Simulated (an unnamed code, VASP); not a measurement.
# Zr (Zirconium) in two plane-wave programs, part 2 of 2

One calculation is typed for both programs; each brings its own data sets. How far apart do they land? The structure shown is the end of the unnamed-code relaxation below.

VASP 6.6.1 and the unnamed code.

So far. Step 3 (VASP: single point, LDA, pair 1): The run ends at a pressure of -1.90 GPa.

## Step 6: VASP: single point, LDA, pair 2 (continued)

Level of this step: LDA; plane waves and PAW (Zr_sv) (VASP).

Numbers of over 12 decimals in the logs are rounded to 6 here.

Parts of OUTCAR (step 6):

```text
  Total       -0.0015570     -0.0015570      1.4086794      0.0000000      0.0000000      0.0000000
  in kB       -0.0578810     -0.0578810     52.3672326      0.0000000      0.0000000      0.0000000
  external PRESSURE =      17.4171569 kB  Pullay stress =       0.0000000 kB

 POSITION                                       TOTAL-FORCE (eV/Angst)
 -----------------------------------------------------------------------------------
     -0.00000      1.84216      1.22208         0.000000      0.000000     -0.000000
      1.59535      0.92108      3.66623        -0.000000     -0.000000      0.000000
 -----------------------------------------------------------------------------------
    total drift:                                0.000932      0.001614      0.000000

  FREE ENERGIE OF THE ION-ELECTRON SYSTEM (eV)
  ---------------------------------------------------
  free  energy   TOTEN  =       -18.5339037896 eV

  energy  without entropy=      -18.5347597092  energy(sigma->0) =      -18.53418910

[... 1 part as in an earlier step ...]

[... 2 further parts left out ...]
[key lines of the parts left out:]
E-fermi :   9.7198
```

The run ends at a pressure of 1.74 GPa.

## Step 7: Differences

The two programs side by side:

| quantity | unnamed code | VASP | difference |
| --- | --- | --- | --- |
| pressure (GPa) | 1.73 | 1.74 | -0.01 |

## Step 8: unnamed code: relaxation, LDA

This run makes the geometry at which the two programs are then compared. The cell compared in this pair holds 43.46 Å³, against 43.10 Å³ for the pair before.

The structure compared here is the end of the unnamed-code relaxation.

input.yaml

```yaml
crystal:
  lattice:
    - [3.1430227527, 0.0, 0.0]
    - [-1.5715113763, 2.7219375485, 0.0]
    - [0.0, 0.0, 5.0410639549]
  atoms:
    - { symbol: Zr, position: [0.3333333333, 0.6666666667, 0.25] }
    - { symbol: Zr, position: [0.6666666667, 0.3333333333, 0.75] }
kpoints:
  mp_grid: { grid: [15, 15, 8] }
hamiltonian:
  xc: lda
  pseudopotentials: { kind: paw, paw: { folder: soft_1 }, xc_functional: pbe }
scf:
  occupations: { method: methfessel_paxton, width: 0.2 }
output:
  forces: true
  stress: true
  eigenvalues: true
relax:
  adjacent_minimum: "off"
  f_tol: 0.001
  max_steps: 60
  cell: { stress_tol: 0.01, fix: [c, angles] }
```

Launch:

```
$ dft run input.yaml --threads 4 --pin off --max-ram 10240MiB --backend cpu --events-out ev --progress --plain --runs-dir out
```

The program printed:

```text
[...]
Crystal: 2 atoms, lattice volume = 43.127 Å³
Basis set: ecut = 420 eV, 845 PW (Γ)
Bands: 16, of which v1, the nominal top of the filled ones, is band 12 counted from 1 (11 counted from 0)
Symmetry: 8 space group operations
k-points: 320 of 1800
[...]
k-point 319: bands = [... 8 lower, 11.7830, 11.7830, 13.6538, 13.6538, 16.7502, 16.7502, 17.1791, 17.1791]
--- Relaxed structure (3 steps of the walk, 3 accepted, 1 SCFs on fresh bases) ---
[...]
cell:  # Å, volume = 43.4590 Å³
    - [3.155102, -2.897854867908095e-11, 0.0]
    - [-1.577551, 2.732399, 0.0]
    - [0.0, 0.0, 5.0410639549]
  atoms:
    - { symbol: Zr, position: [0.333333, 0.666667, 0.25] }
    - { symbol: Zr, position: [0.666667, 0.333333, 0.750000] }
[key lines of the parts left out:]
SCF converged after 5 iterations
Free energy (F): -8154.967025 eV
Fermi energy:    14.876022 eV
P = ⅓ Tr σ = 0.4027 GPa (4.027 kbar)
```

Run time: 11 s. Hardware: 4 threads of Arm Neoverse V1, shared host; peak memory 0.49 GiB.

## Step 9: VASP: single point, LDA, pair 3

The same cell, functional (in two slightly different forms), mesh and smearing now go to VASP, with its own data sets.

INCAR

```
SYSTEM = Zr
PREC = Accurate
ENCUT = 500
EDIFF = 1E-06
NELM = 120
ISMEAR = 1
SIGMA = 0.2
LREAL = .FALSE.
ALGO = Normal
GGA = PW92
NBANDS = 18
LASPH = .TRUE.
LORBIT = 11
LWAVE = .FALSE.
LCHARG = .FALSE.
ISIF = 2
GGA_COMPAT = .FALSE.
KPAR = 2
```

POSCAR

```
Zr
1.0
    3.1551021699      0.0000000000      0.0000000000
   -1.5775510849      2.7323986307      0.0000000000
    0.0000000000      0.0000000000      5.0410639549
Zr
2
Direct
    0.3333339622      0.6666672956      0.2500000000
    0.6666672956      0.3333339622      0.7500000000
```

KPOINTS

```
Automatic mesh
0
Gamma
15 15 8
0 0 0
```

PAW data sets: Zr_sv (LDA family, release 64).

Launch:

```
$ mpirun -np 2 vasp_std
```

The program printed:

```text
[... set-up lines as in an earlier step ...]
 entering main loop
       N       E                     dE             d eps       ncg     rms          rms(c)
DAV:   1     0.210445881923E+03    0.21045E+03   -0.13183E+04  4860   0.130E+03
DAV:   2    -0.398876777308E+01   -0.21443E+03   -0.21100E+03  5792   0.380E+02
DAV:   3    -0.188626323354E+02   -0.14874E+02   -0.14736E+02  8708   0.732E+01
DAV:   4    -0.192366405891E+02   -0.37401E+00   -0.37366E+00  5748   0.118E+01
[...]
DAV:   9    -0.185609785825E+02   -0.24640E-03   -0.11819E-03  6214   0.322E-01    0.310E-02
DAV:  10    -0.185609640596E+02    0.14523E-04   -0.38346E-05  6906   0.410E-02    0.237E-02
DAV:  11    -0.185609647325E+02   -0.67296E-06   -0.82385E-06  5332   0.338E-02
   1 F= -.18560965E+02 E0= -.18561365E+02  d E =0.120031E-02
```

From OUTCAR (step 9):

```text
  Total       -0.0058810     -0.0058810      0.3420493     -0.0000000      0.0000000      0.0000000
  in kB       -0.2168101     -0.2168101     12.6101307     -0.0000000      0.0000000      0.0000000
  external PRESSURE =       4.0588368 kB  Pullay stress =       0.0000000 kB

 POSITION                                       TOTAL-FORCE (eV/Angst)
 -----------------------------------------------------------------------------------
      0.00000      1.82160      1.26027        -0.000000     -0.000000      0.000000
      1.57755      0.91080      3.78080         0.000000      0.000000      0.000000
 -----------------------------------------------------------------------------------
    total drift:                               -0.001746     -0.003025      0.000005

  FREE ENERGIE OF THE ION-ELECTRON SYSTEM (eV)
  ---------------------------------------------------
  free  energy   TOTEN  =       -18.5609647325 eV

  energy  without entropy=      -18.5621650464  energy(sigma->0) =      -18.56136484

[... 1 part as in an earlier step ...]

[... 2 further parts left out ...]
[key lines of the parts left out:]
E-fermi :   9.6090
```

The run ends at a pressure of 0.41 GPa.

## Step 10: Differences

Both answers:

| quantity | unnamed code | VASP | difference |
| --- | --- | --- | --- |
| pressure (GPa) | 0.40 | 0.41 | 0.00 |

## Step 11: Outcome

```yaml
difference_in_pressure_single_point_lda_pair_1: -0.015 GPa
difference_in_pressure_single_point_lda_pair_2: -0.0095 GPa
difference_in_pressure_single_point_lda_pair_3: -0.0032 GPa
```

**Reading.** The difference in pressure is -0.015 GPa (single point, LDA, pair 1), within the 1 GPa picked in this series as the mark of a large difference. 5 further pairs of this series are not shown here. How closely two codes agree says nothing of how well the functional describes the real material.

[Lines on the potential files, build, host, timing and source positions are cut from VASP's logs without a mark.]

[Logs are printed without paths, hosts, clocks, repeated set-up lines and the standing remarks that a program may print on its own settings, such as how far it seeks lower states.]

[Hosts, paths, dates, database ids (printed as entryN), source tags and the programs' standing remarks are cut or masked in the printed files.]

[VASP runs that did not converge can be left out without a line of their own.]
